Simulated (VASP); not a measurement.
# Cs2PbI2Cl2 (P1) in VASP: notebook

The runs below take Cs2PbI2Cl2 through single point, with PBE.

All numbers are computed with VASP 6.6.1; they aren't measurements. Logs are shortened: lines on timing, memory, paths and dates and some standing lists are left out, and cuts for length are marked.

## Step 1: The cell of the first run

The typed cell holds 7 atoms: a = 10.418 Å, b = 10.418 Å, c = 10.418 Å, α = 148.27°, β = 148.27°, γ = 45.49°.

## Step 2: Single point, PBE

INCAR

```
  ALGO = Normal
  EDIFF = 1E-6
  ENCUT = 520
  GGA = PE
  ISIF = 2
  ISMEAR = -1
  LASPH = T
  LCHARG = F
  LREAL = F
  LWAVE = F
  NBANDS = 39
  NELM = 60
  PREC = Accurate
  SIGMA = 0.02
```

KPOINTS

```
k-points
0
Gamma
  4 4 4
```

POSCAR

```
Cs2PbI2Cl2
1.0
   -2.8477935079      2.8477935079      9.6075225505
    2.8477935079     -2.8477935079      9.6075225505
    2.8477935079      2.8477935079     -9.6075225505
Cs Pb I Cl
2 1 2 2
Direct
    0.3691030431      0.3682056817     -0.0022847513
    0.6319566986      0.6280612266     -0.0017703180
   -0.0022555742      0.0008424383     -0.0004503487
    0.1688763426      0.1682335643      0.0030499051
    0.8316658043      0.8335879942      0.0017069356
    0.5001793183     -0.0046123725      0.4951558096
    0.0030275862      0.5011985372      0.5009931359
```

Potentials or basis: VASP PAW PBE potentials, release 64 (Cs_sv, Pb_d, I, Cl).

Run with:

```
> cat potpaw_PBE.64/Cs_sv/POTCAR potpaw_PBE.64/Pb_d/POTCAR potpaw_PBE.64/I/POTCAR potpaw_PBE.64/Cl/POTCAR > POTCAR
> mpirun -np 1 vasp_std > vasp.out
```

OUTCAR:

```text
EDIFF = 1E-6
   ENCUT = 520
   GGA = PE
   ISIF = 2
   ISMEAR = -1
   LASPH = T
   LREAL = F
   NELM = 60
   PREC = Accurate

 ion  position               nearest neighbor table
   1  0.369  0.368  0.998-
   2  0.632  0.628  0.998-
   3  0.998  0.001  1.000-   6 2.84   7 2.84   6 2.86   7 2.86   4 3.22   5 3.22
   4  0.169  0.168  0.003-   3 3.22
   5  0.832  0.834  0.002-   3 3.22
   6  0.500  0.995  0.495-   3 2.84   3 2.86
   7  0.003  0.501  0.501-   3 2.84   3 2.86

  LATTYP: Found a body centered tetragonal cell.
 ALAT       =     5.6955870158
 C/A-ratio  =     3.3736724674

  Lattice vectors:

 A1 = (  -2.8477935079,   2.8477935079,   9.6075225505)
 A2 = (   2.8477935079,  -2.8477935079,   9.6075225505)
 A3 = (   2.8477935079,   2.8477935079,  -9.6075225505)

Analysis of symmetry for initial positions (statically):
=====================================================================
 Subroutine PRICEL returns:
 Original cell was already a primitive cell.

 Routine SETGRP: Setting up the symmetry group for a
 body centered tetragonal supercell.

 Subroutine GETGRP returns: Found  1 space group operations
 (whereof  1 operations were pure point group operations)
 out of a pool of 16 trial point group operations.

The static configuration has the point symmetry C_1 .

Analysis of symmetry for dynamics (positions and initial velocities):
=====================================================================
 Subroutine PRICEL returns:
 Original cell was already a primitive cell.

 Routine SETGRP: Setting up the symmetry group for a
 body centered tetragonal supercell.

 Subroutine GETGRP returns: Found  1 space group operations
 (whereof  1 operations were pure point group operations)
 out of a pool of 16 trial point group operations.

The dynamic configuration has the point symmetry C_1 .

 Subroutine INISYM returns: Found  1 space group operations
 (whereof  1 operations are pure point group operations),
 and found     1 'primitive' translations

----------------------------------------------------------------------------------------

                                     Primitive cell

  volume of cell :     311.6653

  direct lattice vectors                    reciprocal lattice vectors
    -2.847793508  2.847793508  9.607522551     0.000000000  0.175574528  0.052042553
     2.847793508 -2.847793508  9.607522551     0.175574528  0.000000000  0.052042553
     2.847793508  2.847793508 -9.607522551     0.175574528  0.175574528  0.000000000

  length of vectors
    10.417501874 10.417501874 10.417501874     0.183125209  0.183125209  0.248299878

  position of ions in fractional coordinates (direct lattice)
     0.369103043  0.368205682  0.997715249
     0.631956699  0.628061227  0.998229682
     0.997744426  0.000842438  0.999549651
     0.168876343  0.168233564  0.003049905
     0.831665804  0.833587994  0.001706936
     0.500179318  0.995387628  0.495155810
     0.003027586  0.501198537  0.500993136

  ion indices of the primitive-cell ions
   primitive index   ion index
                 1           1
                 2           2
                 3           3
                 4           4
                 5           5
                 6           6
                 7           7

----------------------------------------------------------------------------------------

 KPOINTS: k-points

Automatic generation of k-mesh.
 Grid dimensions read from file:
 generate k-points for:    4    4    4

 Generating k-lattice:

  Cartesian coordinates                     Fractional coordinates (reciprocal lattice)
     0.000000000  0.043893632  0.013010638     0.250000000  0.000000000  0.000000000
     0.043893632  0.000000000  0.013010638     0.000000000  0.250000000  0.000000000
     0.043893632  0.043893632  0.000000000     0.000000000  0.000000000  0.250000000

  Length of vectors
     0.045781302  0.045781302  0.062074970

  Shift w.r.t. Gamma in fractional coordinates (k-lattice)
     0.000000000  0.000000000  0.000000000

 Subroutine IBZKPT returns following result:
 ===========================================

 Found     36 irreducible k-points:

 Following reciprocal coordinates:
            Coordinates               Weight
  0.000000  0.000000  0.000000      1.000000
  0.250000  0.000000  0.000000      2.000000
  0.000000  0.250000  0.000000      2.000000
  0.000000  0.250000 -0.250000      2.000000
  0.250000  0.000000 -0.250000      2.000000
  0.500000  0.000000  0.000000      1.000000
[... 16 lines left out ...]
  0.000000  0.000000 -0.250000      2.000000
  0.500000  0.500000  0.000000      1.000000
 [... further k-points ...]
   k-points           NKPTS =     36   k-points in BZ     NKDIM =     36   number of bands    NBANDS=     39
   number of dos      NEDOS =    301   number of ions     NIONS =      7
   total plane-waves  NPLWV = 512000
   dimension x,y,z NGX =    80 NGY =   80 NGZ =   80
   dimension x,y,z NGXF=   160 NGYF=  160 NGZF=  160
   ions per type =               2   1   2   2
   NGX,Y,Z   is equivalent  to a cutoff of  12.77, 12.77, 12.77 a.u.
   NGXF,Y,Z  is equivalent  to a cutoff of  25.53, 25.53, 25.53 a.u.
 SYSTEM =  unknown system
   PREC   = accura    normal or accurate (medium, high low for compatibility)
   ISTART =      0    job   : 0-new  1-cont  2-samecut
   ICHARG =      2    charge: 1-file 2-atom 10-const
   ISPIN  =      1    spin polarized calculation?
   LNONCOLLINEAR =      F non collinear calculations
   LSORBIT =      F    spin-orbit coupling
   LASPH  =      T    aspherical Exc in radial PAW
   ENCUT  =  520.0 eV  38.22 Ry    6.18 a.u.  19.37 19.37 19.37*2*pi/ulx,y,z
   NELM   =     60;   NELMIN=  2; NELMDL= -5     # of ELM steps
   EDIFF  = 0.1E-05   stopping-criterion for ELM
   LREAL  =      F    real-space projection
   EDIFFG = 0.1E-04   stopping-criterion for IOM
   NSW    =      0    number of steps for IOM
   IBRION =     -1    ionic relax: 0-MD 1-quasi-New 2-CG
   NFREE  =      0    steps in history (QN), initial steepest desc. (CG)
   ISIF   =      2    stress and relaxation
   ISYM   =      2    0-nonsym 1-usesym 2-fastsym
   POTIM  = 0.5000    time-step for ionic-motion
   TEBEG  =    0.0;   TEEND  =   0.0 temperature during run
   PSTRESS=    0.0 pullay stress
   NELECT =      60.0000    total number of electrons
   NUPDOWN=      -1.0000    fix difference up-down
   EMIN   =  10.00;   EMAX   =-10.00  energy-range for DOS
   EFERMI =   0.00;   METHOD = LEGACY
   ISMEAR =    -1;   SIGMA  =   0.02  broadening in eV -4-tet -1-fermi 0-gaus
   EFERMI_NEDOS =   21; number of points for ismear=-14 and -15
   IALGO  =     38    algorithm
   IMIX   =      4    mixing-type and parameters
     AMIX     =   0.40;   BMIX     =  1.00
     AMIX_MAG =   1.60;   BMIX_MAG =  1.00
  volume/ion in A,a.u.               =      44.52       300.46
  Fermi-wavevector in a.u.,A,eV,Ry     =   0.945284  1.786328 12.157655  0.893562
  Thomas-Fermi vector in A             =   2.073171
   LORBIT       =      0    0 simple, 1 ext, 2 COOP (PROOUT), +10 PAW based schemes
   GGA     = PE    functional components
   LHFCALC =     F    Hartree Fock is set to
   AEXX    =    0.0000 exact exchange contribution
   IVDW    =     0    specifies the selected vdW correction
   LEPSILON=     F    determine dielectric tensor
   LRPA    =     F    only Hartree local field effects (RPA)
 non-spin polarized calculation
  energy-cutoff  :      520.00
  volume of cell :      311.67
 maximum number of plane-waves:      8435
 NGX is ok and might be reduce to    80
   NGX = 39   NGY = 39   NGZ = 39

 number of electron      60.0000001 magnetization

 Free energy of the ion-electron system (eV)
  ---------------------------------------------------
  ext. energy  EPLUGINS =         0.00000000
  ---------------------------------------------------
  free energy    TOTEN  =       -22.06593024 eV

  energy without entropy =      -22.06593024  energy(sigma->0) =      -22.06593024

 E-fermi :   1.1503     XC(G=0):  -7.4287

 val. band max:        0.7299187356   @ k =   0.5000   0.5000   0.0000
 cond. band min:       3.1930173404   @ k =   0.5000   0.5000   0.0000
 fundamental gap:      2.4630986048
 Fermi energy:         1.1503041244

 k-point     1 :       0.0000    0.0000    0.0000
  band No.  band energies     occupation
      1     -19.7929      2.00000
      2     -19.7479      2.00000
      3     -15.5847      2.00000
      4     -15.4513      2.00000
      5     -15.3944      2.00000
      6     -15.3652      2.00000
[... 31 lines left out ...]
     38       6.3642      0.00000
     39       6.3729      0.00000

 k-point     2 :       0.2500    0.0000    0.0000
  band No.  band energies     occupation
      1     -19.7919      2.00000
      2     -19.7470      2.00000
      3     -15.5570      2.00000
      4     -15.4320      2.00000
      5     -15.3950      2.00000
      6     -15.3657      2.00000
[... 31 lines left out ...]
     38       6.4950      0.00000
     39       6.5311      0.00000

 k-point     3 :       0.0000    0.2500    0.0000
  band No.  band energies     occupation
      1     -19.7919      2.00000
      2     -19.7470      2.00000
      3     -15.5571      2.00000
      4     -15.4320      2.00000
      5     -15.3950      2.00000
      6     -15.3657      2.00000
[... 31 lines left out ...]
     38       6.4937      0.00000
     39       6.5278      0.00000

 k-point     4 :       0.0000    0.2500   -0.2500
  band No.  band energies     occupation
      1     -19.7919      2.00000
      2     -19.7470      2.00000
      3     -15.5570      2.00000
      4     -15.4320      2.00000
      5     -15.3950      2.00000
      6     -15.3657      2.00000
[... 31 lines left out ...]
     38       6.4954      0.00000
     39       6.5283      0.00000
[... 754 lines left out ...]
     38       6.7193      0.00000
     39       6.9496      0.00000

 k-point    23 :       0.0000    0.0000   -0.2500
  band No.  band energies     occupation
      1     -19.7911      2.00000
      2     -19.7462      2.00000
      3     -15.5192      2.00000
      4     -15.4217      2.00000
      5     -15.3955      2.00000
      6     -15.3658      2.00000
[... 31 lines left out ...]
     38       6.7195      0.00000
     39       6.9419      0.00000

 k-point    24 :       0.5000    0.5000    0.0000
  band No.  band energies     occupation
      1     -19.7894      2.00000
      2     -19.7446      2.00000
      3     -15.4444      2.00000
      4     -15.3967      2.00000
      5     -15.3927      2.00000
      6     -15.3664      2.00000
[... 31 lines left out ...]
     38       7.0734      0.00000
     39       7.2183      0.00000

 [... further k-points ...]
[... 5 lines left out ...]
  --------------------------------------------------------------------------------------
  -------------------------------------------------------------------------------------
  Total        1.1751963      1.1776772      0.9248764      0.0006358     -0.0130638      0.0050138
  in kB        6.0413307      6.0540843      4.7545111      0.0032687     -0.0671573      0.0257745
  external PRESSURE =       5.6166420 kB  Pullay stress =       0.0000000 kB

 VOLUME and BASIS-vectors are now :
 -----------------------------------------------------------------------------
  energy-cutoff  :      520.00
  volume of cell :      311.67
      direct lattice vectors                 reciprocal lattice vectors
    -2.847793508  2.847793508  9.607522551     0.000000000  0.175574528  0.052042553
     2.847793508 -2.847793508  9.607522551     0.175574528  0.000000000  0.052042553
     2.847793508  2.847793508 -9.607522551     0.175574528  0.175574528  0.000000000

 POSITION                                       TOTAL-FORCE (eV/Angst)
 -----------------------------------------------------------------------------------
      2.83873      2.84384     -2.50186         0.007302      0.000820     -0.036031
      2.83166      2.85385      2.51514         0.010520     -0.001493      0.018458
      0.00754      5.68548     -0.00925        -0.027229      0.025818      0.022344
      0.00686      0.01052      3.20949        -0.006779     -0.005255      0.040554
      0.01034     -0.00061     15.98256        -0.005930     -0.001565     -0.011215
      2.82035     -0.00015      9.61147         0.008474     -0.014137     -0.010634
      2.84541      0.00804      0.03106         0.013642     -0.004188     -0.023477
 -----------------------------------------------------------------------------------
    total drift:                               -0.000008      0.000001      0.000303

  FREE ENERGIE OF THE ION-ELECTRON SYSTEM (eV)
  ---------------------------------------------------
  free  energy   TOTEN  =       -22.0659302358 eV

  energy  without entropy=      -22.0659302357  energy(sigma->0) =      -22.06593024
```

It took 49 min on 1 thread of Intel Xeon 8259CL, shared host; peak memory 1.2 GiB.

Results:

```yaml
Free_energy: -22.0659 eV
Pressure: 0.6 GPa
Largest_force: 0.044 eV/Å
Band_gap_on_the_k_mesh: 2.46 eV
```

Forces in eV/Å, atoms in the order of the input:
```
Cs   0.007  0.001 -0.036
Cs   0.011 -0.001  0.018
Pb  -0.027  0.026  0.022
I   -0.007 -0.005  0.041
I   -0.006 -0.002 -0.011
Cl   0.008 -0.014 -0.011
Cl   0.014 -0.004 -0.023
```

Stress tensor (GPa, compression positive):
```
 0.60  0.00  0.00
 0.00  0.61 -0.01
 0.00 -0.01  0.48
```

Caveat: the atoms stand as in a frame of molecular dynamics; spin-orbit coupling is left out, which moves the levels of the heavy elements.

## Step 3: Single point, PBE

INCAR

```
SYSTEM = Cs2PbI2Cl2
PREC     = Accurate       ! precision mode
ENCUT    = 520            ! plane-wave cutoff, eV
EDIFF    = 1E-7           ! SCF threshold, eV
ISMEAR   = -1             ! smearing method
SIGMA    = 0.02           ! smearing width, eV
LREAL    = .False.        ! projectors in reciprocal space
LASPH    = .True.         ! aspherical terms in the spheres
NELM     = 80             ! most SCF steps
ALGO     = Normal         ! electronic algorithm
ISIF     = 2              ! what is computed and relaxed
LWAVE    = .False.        ! write WAVECAR
LCHARG   = .False.        ! write CHGCAR
GGA      = PE             ! functional
NBANDS   = 39             ! bands
```

KPOINTS

```
Automatic mesh
0
Gamma
  4 4 4
  0 0 0
```

POSCAR

```
Cs2PbI2Cl2
1.0
   -2.8477935079      2.8477935079      9.6075225505
    2.8477935079     -2.8477935079      9.6075225505
    2.8477935079      2.8477935079     -9.6075225505
Cs Pb I Cl
2 1 2 2
Direct
    0.3677254021      0.3654915674     -0.0057548063
    0.6336569675      0.6255691269     -0.0039772898
   -0.0049313808      0.0016430074     -0.0018029748
    0.1708732332      0.1686934755      0.0058857849
    0.8321442746      0.8345884476      0.0050187979
    0.4999343330     -0.0063262143      0.4925372911
    0.0052463495      0.5039233062      0.5021575462
```

Potentials or basis: VASP PAW PBE potentials, release 64 (Cs_sv, Pb_d, I, Cl).

Run with:

```
> cat potpaw_PBE.64/Cs_sv/POTCAR potpaw_PBE.64/Pb_d/POTCAR potpaw_PBE.64/I/POTCAR potpaw_PBE.64/Cl/POTCAR > POTCAR
> mpirun -np 1 vasp_std > vasp.out
```

It took 65 min on 1 thread of Intel Xeon 8259CL, shared host; peak memory 1.2 GiB.

It converged, with:

```yaml
Free_energy: -22.0628 eV
Pressure: 0.5 GPa
Largest_force: 0.076 eV/Å
Band_gap_on_the_k_mesh: 2.48 eV
```

Forces in eV/Å, atoms in the order of the input:
```
Cs   0.019  0.004 -0.029
Cs   0.023 -0.003 -0.001
Pb  -0.038  0.055  0.036
I   -0.013 -0.012  0.033
I   -0.013 -0.009  0.032
Cl   0.011 -0.027 -0.022
Cl   0.011 -0.007 -0.049
```

Stress tensor (GPa, compression positive):
```
 0.59  0.00  0.01
 0.00  0.60 -0.01
 0.01 -0.01  0.44
```

Levels at points of the mesh, in eV from the valence-band top:
| k point | band 27 | band 28 | band 29 | band 30 | band 31 | band 32 | band 33 | band 34 |
| --- | --- | --- | --- | --- | --- | --- | --- | --- |
| (0.00, 0.00, 0.00) | -0.80 | -0.76 | -0.56 | -0.55 | 3.97 | 4.23 | 4.87 | 5.03 |
| (0.50, 0.00, 0.00) | -0.90 | -0.85 | -0.78 | -0.34 | 3.04 | 3.74 | 5.20 | 5.47 |
| (0.00, 0.50, 0.00) | -0.89 | -0.85 | -0.78 | -0.35 | 3.04 | 3.76 | 5.22 | 5.47 |
| (0.00, 0.50, 0.50) | -0.90 | -0.85 | -0.78 | -0.35 | 3.04 | 3.75 | 5.20 | 5.47 |
| (0.50, 0.00, 0.50) | -0.89 | -0.85 | -0.79 | -0.35 | 3.04 | 3.75 | 5.22 | 5.47 |
| (0.50, 0.50, 0.00) | -0.94 | -0.73 | -0.58 | 0.00 | 2.48 | 2.59 | 3.44 | 5.62 |
| (0.00, 0.00, 0.50) | -0.94 | -0.73 | -0.58 | 0.00 | 2.48 | 2.59 | 3.44 | 5.62 |
| (0.50, 0.50, 0.50) | -0.77 | -0.59 | -0.59 | -0.46 | 3.79 | 4.50 | 4.72 | 4.76 |

Caveat: the atoms stand as in a frame of molecular dynamics; spin-orbit coupling is left out, which moves the levels of the heavy elements. A k mesh can miss the band edges.
